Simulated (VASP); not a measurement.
# LaS (Fm-3m) in VASP: single point with r2SCAN

Aim: the single point of LaS with r2SCAN.

Everything below comes from runs of VASP 6.6.1. Logs are shortened: lines on timing, memory, paths and dates and some standing lists are left out, and cuts for length are marked.

### 1 The cell of the first run

Symmetry: Fm-3m, No. 225, cubic system. The conventional cell has a = 5.805 Å, b = 5.805 Å, c = 5.805 Å, α = 90.00°, β = 90.00°, γ = 90.00°. La (site symmetry m-3m) has 6 S at 2.90 Å within 3.8 Å. S (site symmetry m-3m) has 6 La at 2.90 Å within 3.8 Å.

### 2 Single point, r2SCAN

The input, POSCAR:

```
LaS
1.0
    0.0000000000      2.9026016394      2.9026016394
    2.9026016394      0.0000000000      2.9026016394
    2.9026016394      2.9026016394      0.0000000000
La S
1 1
Direct
    0.0000000000      0.0000000000      0.0000000000
    0.5000000000      0.5000000000      0.5000000000
```

The input, INCAR.step1:

```
SYSTEM = LaS
PREC = Accurate
ENCUT = 550
ISMEAR = 0
SIGMA = 0.1
LREAL = .FALSE.
LASPH = .TRUE.
NELM = 200
NBANDS = 16
GGA = PE
ALGO = Normal
EDIFF = 1E-5
LWAVE = .TRUE.
LCHARG = .FALSE.
GGA_COMPAT = .FALSE.
LMAXMIX = 6
```

The input, INCAR.step2:

```
SYSTEM = LaS
PREC = Accurate
ENCUT = 550
EDIFF = 1E-6
ISMEAR = 0
SIGMA = 0.1
LREAL = .FALSE.
LASPH = .TRUE.
NELM = 200
ALGO = Normal
ISIF = 2
LWAVE = .FALSE.
LCHARG = .FALSE.
METAGGA = R2SCAN
LMIXTAU = .TRUE.
NBANDS = 16
ISTART = 1
GGA_COMPAT = .FALSE.
LMAXMIX = 6
```

The input, KPOINTS:

```
Automatic mesh
0
G
  12 12 12
  0 0 0
```

Potentials or basis: VASP PAW PBE potentials, release 64 (La, S).

On the command line:

```console
$ cat potpaw_PBE.64/La/POTCAR potpaw_PBE.64/S/POTCAR > POTCAR
$ cp INCAR.step1 INCAR
$ mpirun -np 1 vasp_std > vasp.out
$ cp INCAR.step2 INCAR
$ mpirun -np 1 vasp_std > vasp.out
```

OUTCAR:

```text
SYSTEM = LaS
   PREC = Accurate
   ENCUT = 550
   EDIFF = 1E-6
   ISMEAR = 0
   LREAL = .FALSE.
   LASPH = .TRUE.
   NELM = 200
   ISIF = 2
   METAGGA = R2SCAN
   ISTART = 1

 ion  position               nearest neighbor table
   1  0.000  0.000  0.000-   2 2.90   2 2.90   2 2.90   2 2.90   2 2.90   2 2.90
   2  0.500  0.500  0.500-   1 2.90   1 2.90   1 2.90   1 2.90   1 2.90   1 2.90

  LATTYP: Found a face centered cubic cell.
 ALAT       =     5.8052032788

  Lattice vectors:

 A1 = (   0.0000000000,   2.9026016394,   2.9026016394)
 A2 = (   2.9026016394,   0.0000000000,   2.9026016394)
 A3 = (   2.9026016394,   2.9026016394,   0.0000000000)

Analysis of symmetry for initial positions (statically):
=====================================================================
 Subroutine PRICEL returns:
 Original cell was already a primitive cell.

 Routine SETGRP: Setting up the symmetry group for a
 face centered cubic supercell.

 Subroutine GETGRP returns: Found 48 space group operations
 (whereof 48 operations were pure point group operations)
 out of a pool of 48 trial point group operations.

The static configuration has the point symmetry O_h .

Analysis of symmetry for dynamics (positions and initial velocities):
=====================================================================
 Subroutine PRICEL returns:
 Original cell was already a primitive cell.

 Routine SETGRP: Setting up the symmetry group for a
 face centered cubic supercell.

 Subroutine GETGRP returns: Found 48 space group operations
 (whereof 48 operations were pure point group operations)
 out of a pool of 48 trial point group operations.

The dynamic configuration has the point symmetry O_h .

 Subroutine INISYM returns: Found 48 space group operations
 (whereof 48 operations are pure point group operations),
 and found     1 'primitive' translations

----------------------------------------------------------------------------------------

                                     Primitive cell

  volume of cell :      48.9094

  direct lattice vectors                    reciprocal lattice vectors
     0.000000000  2.902601639  2.902601639    -0.172259256  0.172259256  0.172259256
     2.902601639  0.000000000  2.902601639     0.172259256 -0.172259256  0.172259256
     2.902601639  2.902601639  0.000000000     0.172259256  0.172259256 -0.172259256

  length of vectors
     4.104898605  4.104898605  4.104898605     0.298361784  0.298361784  0.298361784

  position of ions in fractional coordinates (direct lattice)
     0.000000000  0.000000000  0.000000000
     0.500000000  0.500000000  0.500000000

  ion indices of the primitive-cell ions
   primitive index   ion index
                 1           1
                 2           2

----------------------------------------------------------------------------------------

 KPOINTS: Automatic mesh

Automatic generation of k-mesh.
 Grid dimensions read from file:
 generate k-points for:   12   12   12

 Generating k-lattice:

  Cartesian coordinates                     Fractional coordinates (reciprocal lattice)
    -0.014354938  0.014354938  0.014354938     0.083333333  0.000000000  0.000000000
     0.014354938 -0.014354938  0.014354938     0.000000000  0.083333333  0.000000000
     0.014354938  0.014354938 -0.014354938     0.000000000  0.000000000  0.083333333

  Length of vectors
     0.024863482  0.024863482  0.024863482

  Shift w.r.t. Gamma in fractional coordinates (k-lattice)
     0.000000000  0.000000000  0.000000000

 Subroutine IBZKPT returns following result:
 ===========================================

 Found     72 irreducible k-points:

 Following reciprocal coordinates:
            Coordinates               Weight
  0.000000  0.000000  0.000000      1.000000
  0.083333  0.000000  0.000000      8.000000
  0.166667  0.000000  0.000000      8.000000
  0.250000  0.000000  0.000000      8.000000
  0.333333  0.000000  0.000000      8.000000
  0.416667  0.000000  0.000000      8.000000
[... 16 lines left out ...]
  0.500000  0.166667  0.000000     24.000000
 -0.416667  0.166667  0.000000     24.000000
 [... further k-points ...]
   k-points           NKPTS =     72   k-points in BZ     NKDIM =     72   number of bands    NBANDS=     16
   number of dos      NEDOS =    301   number of ions     NIONS =      2
   total plane-waves  NPLWV =  32768
   dimension x,y,z NGX =    32 NGY =   32 NGZ =   32
   dimension x,y,z NGXF=    64 NGYF=   64 NGZF=   64
   ions per type =               1   1
   NGX,Y,Z   is equivalent  to a cutoff of  12.96, 12.96, 12.96 a.u.
   NGXF,Y,Z  is equivalent  to a cutoff of  25.92, 25.92, 25.92 a.u.
 SYSTEM =  LaS
   PREC   = accura    normal or accurate (medium, high low for compatibility)
   ISTART =      1    job   : 0-new  1-cont  2-samecut
   ICHARG =      0    charge: 1-file 2-atom 10-const
   ISPIN  =      1    spin polarized calculation?
   LNONCOLLINEAR =      F non collinear calculations
   LSORBIT =      F    spin-orbit coupling
   LASPH  =      T    aspherical Exc in radial PAW
   ENCUT  =  550.0 eV  40.42 Ry    6.36 a.u.   7.85  7.85  7.85*2*pi/ulx,y,z
   NELM   =    200;   NELMIN=  2; NELMDL=  0     # of ELM steps
   EDIFF  = 0.1E-05   stopping-criterion for ELM
   LREAL  =      F    real-space projection
   EDIFFG = 0.1E-04   stopping-criterion for IOM
   NSW    =      0    number of steps for IOM
   IBRION =     -1    ionic relax: 0-MD 1-quasi-New 2-CG
   NFREE  =      0    steps in history (QN), initial steepest desc. (CG)
   ISIF   =      2    stress and relaxation
   ISYM   =      2    0-nonsym 1-usesym 2-fastsym
   POTIM  = 0.5000    time-step for ionic-motion
   TEBEG  =    0.0;   TEEND  =   0.0 temperature during run
   PSTRESS=    0.0 pullay stress
   NELECT =      17.0000    total number of electrons
   NUPDOWN=      -1.0000    fix difference up-down
   EMIN   =  10.00;   EMAX   =-10.00  energy-range for DOS
   EFERMI =   0.00;   METHOD = LEGACY
   ISMEAR =     0;   SIGMA  =   0.10  broadening in eV -4-tet -1-fermi 0-gaus
   EFERMI_NEDOS =   21; number of points for ismear=-14 and -15
   IALGO  =     38    algorithm
   IMIX   =      4    mixing-type and parameters
     AMIX     =   0.40;   BMIX     =  1.00
     AMIX_MAG =   1.60;   BMIX_MAG =  1.00
  volume/ion in A,a.u.               =      24.45       165.03
  Fermi-wavevector in a.u.,A,eV,Ry     =   1.151049  2.175167 18.026538  1.324913
  Thomas-Fermi vector in A             =   2.287709
   LORBIT       =      0    0 simple, 1 ext, 2 COOP (PROOUT), +10 PAW based schemes
   METAGGA = R2SCAN    functional components
   LHFCALC =     F    Hartree Fock is set to
   AEXX    =    0.0000 exact exchange contribution
   IVDW    =     0    specifies the selected vdW correction
   LEPSILON=     F    determine dielectric tensor
   LRPA    =     F    only Hartree local field effects (RPA)
 non-spin polarized calculation
 Gauss-broadening in eV      SIGMA  =   0.10
  energy-cutoff  :      550.00
  volume of cell :       48.91
 maximum number of plane-waves:      1459
   NGX = 15   NGY = 15   NGZ = 15

 number of electron      17.0000000 magnetization

 Free energy of the ion-electron system (eV)
  ---------------------------------------------------
  ext. energy  EPLUGINS =         0.00000000
  ---------------------------------------------------
  free energy    TOTEN  =       -42.61507870 eV

  energy without entropy =      -42.61079790  energy(sigma->0) =      -42.61293830

 E-fermi :   9.4069     XC(G=0): -10.7181

 val. band max:        9.4051901684   @ k =  -0.3333   0.4167   0.1667
 cond. band min:       9.4414796761   @ k =  -0.0833   0.0833   0.0000
 fundamental gap:      0.0362895077
 Fermi energy:         9.4069253783

 k-point     1 :       0.0000    0.0000    0.0000
  band No.  band energies     occupation
      1     -24.9397      2.00000
      2      -8.0177      2.00000
      3      -8.0177      2.00000
      4      -8.0177      2.00000
      5      -5.4318      2.00000
      6       5.6989      2.00000
[... 8 lines left out ...]
     15      11.5142      0.00000
     16      11.8224      0.00000

 k-point     2 :       0.0833    0.0000    0.0000
  band No.  band energies     occupation
      1     -24.9337      2.00000
      2      -8.1588      2.00000
      3      -8.0216      2.00000
      4      -8.0216      2.00000
      5      -5.2732      2.00000
      6       5.4630      2.00000
[... 8 lines left out ...]
     15      11.7859      0.00000
     16      11.8237      0.00000

 k-point     3 :       0.1667    0.0000    0.0000
  band No.  band energies     occupation
      1     -24.9170      2.00000
      2      -8.4840      2.00000
      3      -8.0321      2.00000
      4      -8.0321      2.00000
      5      -4.8985      2.00000
      6       4.9013      2.00000
[... 8 lines left out ...]
     15      11.8270      0.00000
     16      11.8986      0.00000

 k-point     4 :       0.2500    0.0000    0.0000
  band No.  band energies     occupation
      1     -24.8942      2.00000
      2      -8.8444      2.00000
      3      -8.0464      2.00000
      4      -8.0464      2.00000
      5      -4.4655      2.00000
      6       4.2547      2.00000
[... 8 lines left out ...]
     15      11.8315      0.00000
     16      12.0145      0.00000

 k-point     5 :       0.3333    0.0000    0.0000
  band No.  band energies     occupation
      1     -24.8712      2.00000
      2      -9.1488      2.00000
      3      -8.0604      2.00000
      4      -8.0604      2.00000
      5      -4.0813      2.00000
      6       3.6893      2.00000
[... 8 lines left out ...]
     15      11.8360      0.00000
     16      12.2411      0.00000

 k-point     6 :       0.4167    0.0000    0.0000
  band No.  band energies     occupation
      1     -24.8542      2.00000
      2      -9.3481      2.00000
      3      -8.0706      2.00000
      4      -8.0706      2.00000
      5      -3.8179      2.00000
      6       3.3075      2.00000
[... 8 lines left out ...]
     15      11.8393      0.00000
     16      12.4013      0.00000

 k-point     7 :       0.5000    0.0000    0.0000
  band No.  band energies     occupation
      1     -24.8479      2.00000
      2      -9.4171      2.00000
      3      -8.0744      2.00000
      4      -8.0744      2.00000
      5      -3.7238      2.00000
      6       3.1725      2.00000
[... 8 lines left out ...]
     15      11.8405      0.00000
     16      12.3836      0.00000

 k-point     8 :       0.0833    0.0833    0.0000
  band No.  band energies     occupation
      1     -24.9317      2.00000
      2      -8.1682      2.00000
      3      -8.0384      2.00000
      4      -8.0384      2.00000
      5      -5.2327      2.00000
      6       5.1609      2.00000
[... 8 lines left out ...]
     15      11.8300      0.00000
     16      11.8453      0.00000

 k-point     9 :       0.1667    0.0833    0.0000
  band No.  band energies     occupation
      1     -24.9186      2.00000
      2      -8.4049      2.00000
      3      -8.0601      2.00000
      4      -8.0445      2.00000
      5      -4.9628      2.00000
      6       4.6868      2.00000
[... 8 lines left out ...]
     15      11.8289      0.00000
     16      11.8818      0.00000
[... 172 lines left out ...]
 k-point    19 :       0.1667    0.1667    0.0000
  band No.  band energies     occupation
      1     -24.9097      2.00000
      2      -8.4586      2.00000
      3      -8.0945      2.00000
      4      -8.0945      2.00000
      5      -4.8734      2.00000
      6       4.3240      2.00000
[... 8 lines left out ...]
     15      11.8470      0.00000
     16      11.9145      0.00000

 k-point    20 :       0.2500    0.1667    0.0000
  band No.  band energies     occupation
      1     -24.8927      2.00000
      2      -8.6608      2.00000
      3      -8.1262      2.00000
      4      -8.1151      2.00000
      5      -4.6831      2.00000
      6       4.0468      2.00000
[... 8 lines left out ...]
     15      11.8380      0.00000
     16      11.9698      0.00000

 k-point    21 :       0.3333    0.1667    0.0000
  band No.  band energies     occupation
      1     -24.8720      2.00000
      2      -8.9043      2.00000
      3      -8.1468      2.00000
      4      -8.1371      2.00000
      5      -4.4608      2.00000
      6       3.8868      2.00000
[... 8 lines left out ...]
     15      11.8166      0.00000
     16      12.0353      0.00000

 k-point    22 :       0.4167    0.1667    0.0000
  band No.  band energies     occupation
      1     -24.8532      2.00000
      2      -9.1083      2.00000
      3      -8.1751      2.00000
      4      -8.1510      2.00000
      5      -4.2581      2.00000
      6       3.8049      2.00000
[... 8 lines left out ...]
     15      11.8001      0.00000
     16      12.1022      0.00000

 k-point    23 :       0.5000    0.1667    0.0000
  band No.  band energies     occupation
      1     -24.8413      2.00000
      2      -9.2308      2.00000
      3      -8.2202      2.00000
      4      -8.1378      2.00000
      5      -4.1096      2.00000
      6       3.6911      2.00000
[... 8 lines left out ...]
     15      11.7898      0.00000
     16      12.1727      0.00000

 k-point    24 :      -0.4167    0.1667    0.0000
  band No.  band energies     occupation
      1     -24.8397      2.00000
      2      -9.2543      2.00000
      3      -8.2565      2.00000
      4      -8.1105      2.00000
      5      -4.0418      2.00000
      6       3.5602      2.00000
[... 8 lines left out ...]
     15      11.7846      0.00000
     16      12.3093      0.00000

 [... further k-points ...]
[... 5 lines left out ...]
  --------------------------------------------------------------------------------------
  -------------------------------------------------------------------------------------
  Total        1.1239284      1.1239284      1.1239284      0.0000000     -0.0000000      0.0000000
  in kB       36.8177221     36.8177221     36.8177221      0.0000000     -0.0000000      0.0000000
  external PRESSURE =      36.8177221 kB  Pullay stress =       0.0000000 kB

 VOLUME and BASIS-vectors are now :
 -----------------------------------------------------------------------------
  energy-cutoff  :      550.00
  volume of cell :       48.91
      direct lattice vectors                 reciprocal lattice vectors
     0.000000000  2.902601639  2.902601639    -0.172259256  0.172259256  0.172259256
     2.902601639  0.000000000  2.902601639     0.172259256 -0.172259256  0.172259256
     2.902601639  2.902601639  0.000000000     0.172259256  0.172259256 -0.172259256

 POSITION                                       TOTAL-FORCE (eV/Angst)
 -----------------------------------------------------------------------------------
      0.00000      0.00000      0.00000         0.000000     -0.000000     -0.000000
      2.90260      2.90260      2.90260        -0.000000      0.000000      0.000000
 -----------------------------------------------------------------------------------
    total drift:                                0.000000     -0.000000      0.000000

  FREE ENERGIE OF THE ION-ELECTRON SYSTEM (eV)
  ---------------------------------------------------
  free  energy   TOTEN  =       -42.6150787048 eV

  energy  without entropy=      -42.6107979003  energy(sigma->0) =      -42.61293830
```

Wall time 3.1 min (1 thread of Intel Xeon (Emerald Rapids), shared host); peak memory 0.25 GiB.

Results:

| Property | Result |
| --- | --- |
| Free energy | -42.6151 eV |
| Pressure | 3.7 GPa |
| Band gap on the k mesh | zero (an odd number of electrons rules out a gap without spin polarisation) |

Levels at points of the mesh, in eV from the Fermi level:
| k point | band 4 | band 5 | band 6 | band 7 | band 8 | band 9 | band 10 | band 11 | band 12 | band 13 |
| --- | --- | --- | --- | --- | --- | --- | --- | --- | --- | --- |
| (0.00, 0.00, 0.00) | -17.42 | -14.84 | -3.71 | -3.71 | -3.71 | 0.16 | 0.16 | 0.16 | 1.21 | 1.21 |
| (0.50, 0.00, 0.00) | -17.48 | -13.13 | -6.23 | -5.27 | -5.27 | 1.34 | 1.80 | 1.80 | 2.20 | 2.20 |
| (0.50, 0.50, 0.00) | -17.73 | -14.76 | -4.07 | -3.73 | -3.73 | -2.00 | 2.03 | 2.04 | 2.17 | 2.17 |

Caveat: the cell stands under pressure; the PAW data sets were made with another functional, which shifts forces and pressure a little; spin-orbit coupling is left out, which moves the levels of the heavy elements; an odd number of electrons without spin polarisation forces a metal; a magnetic or distorted state may lie lower.

The gap in the log of VASP goes by the Fermi energy; the results here count the filled bands.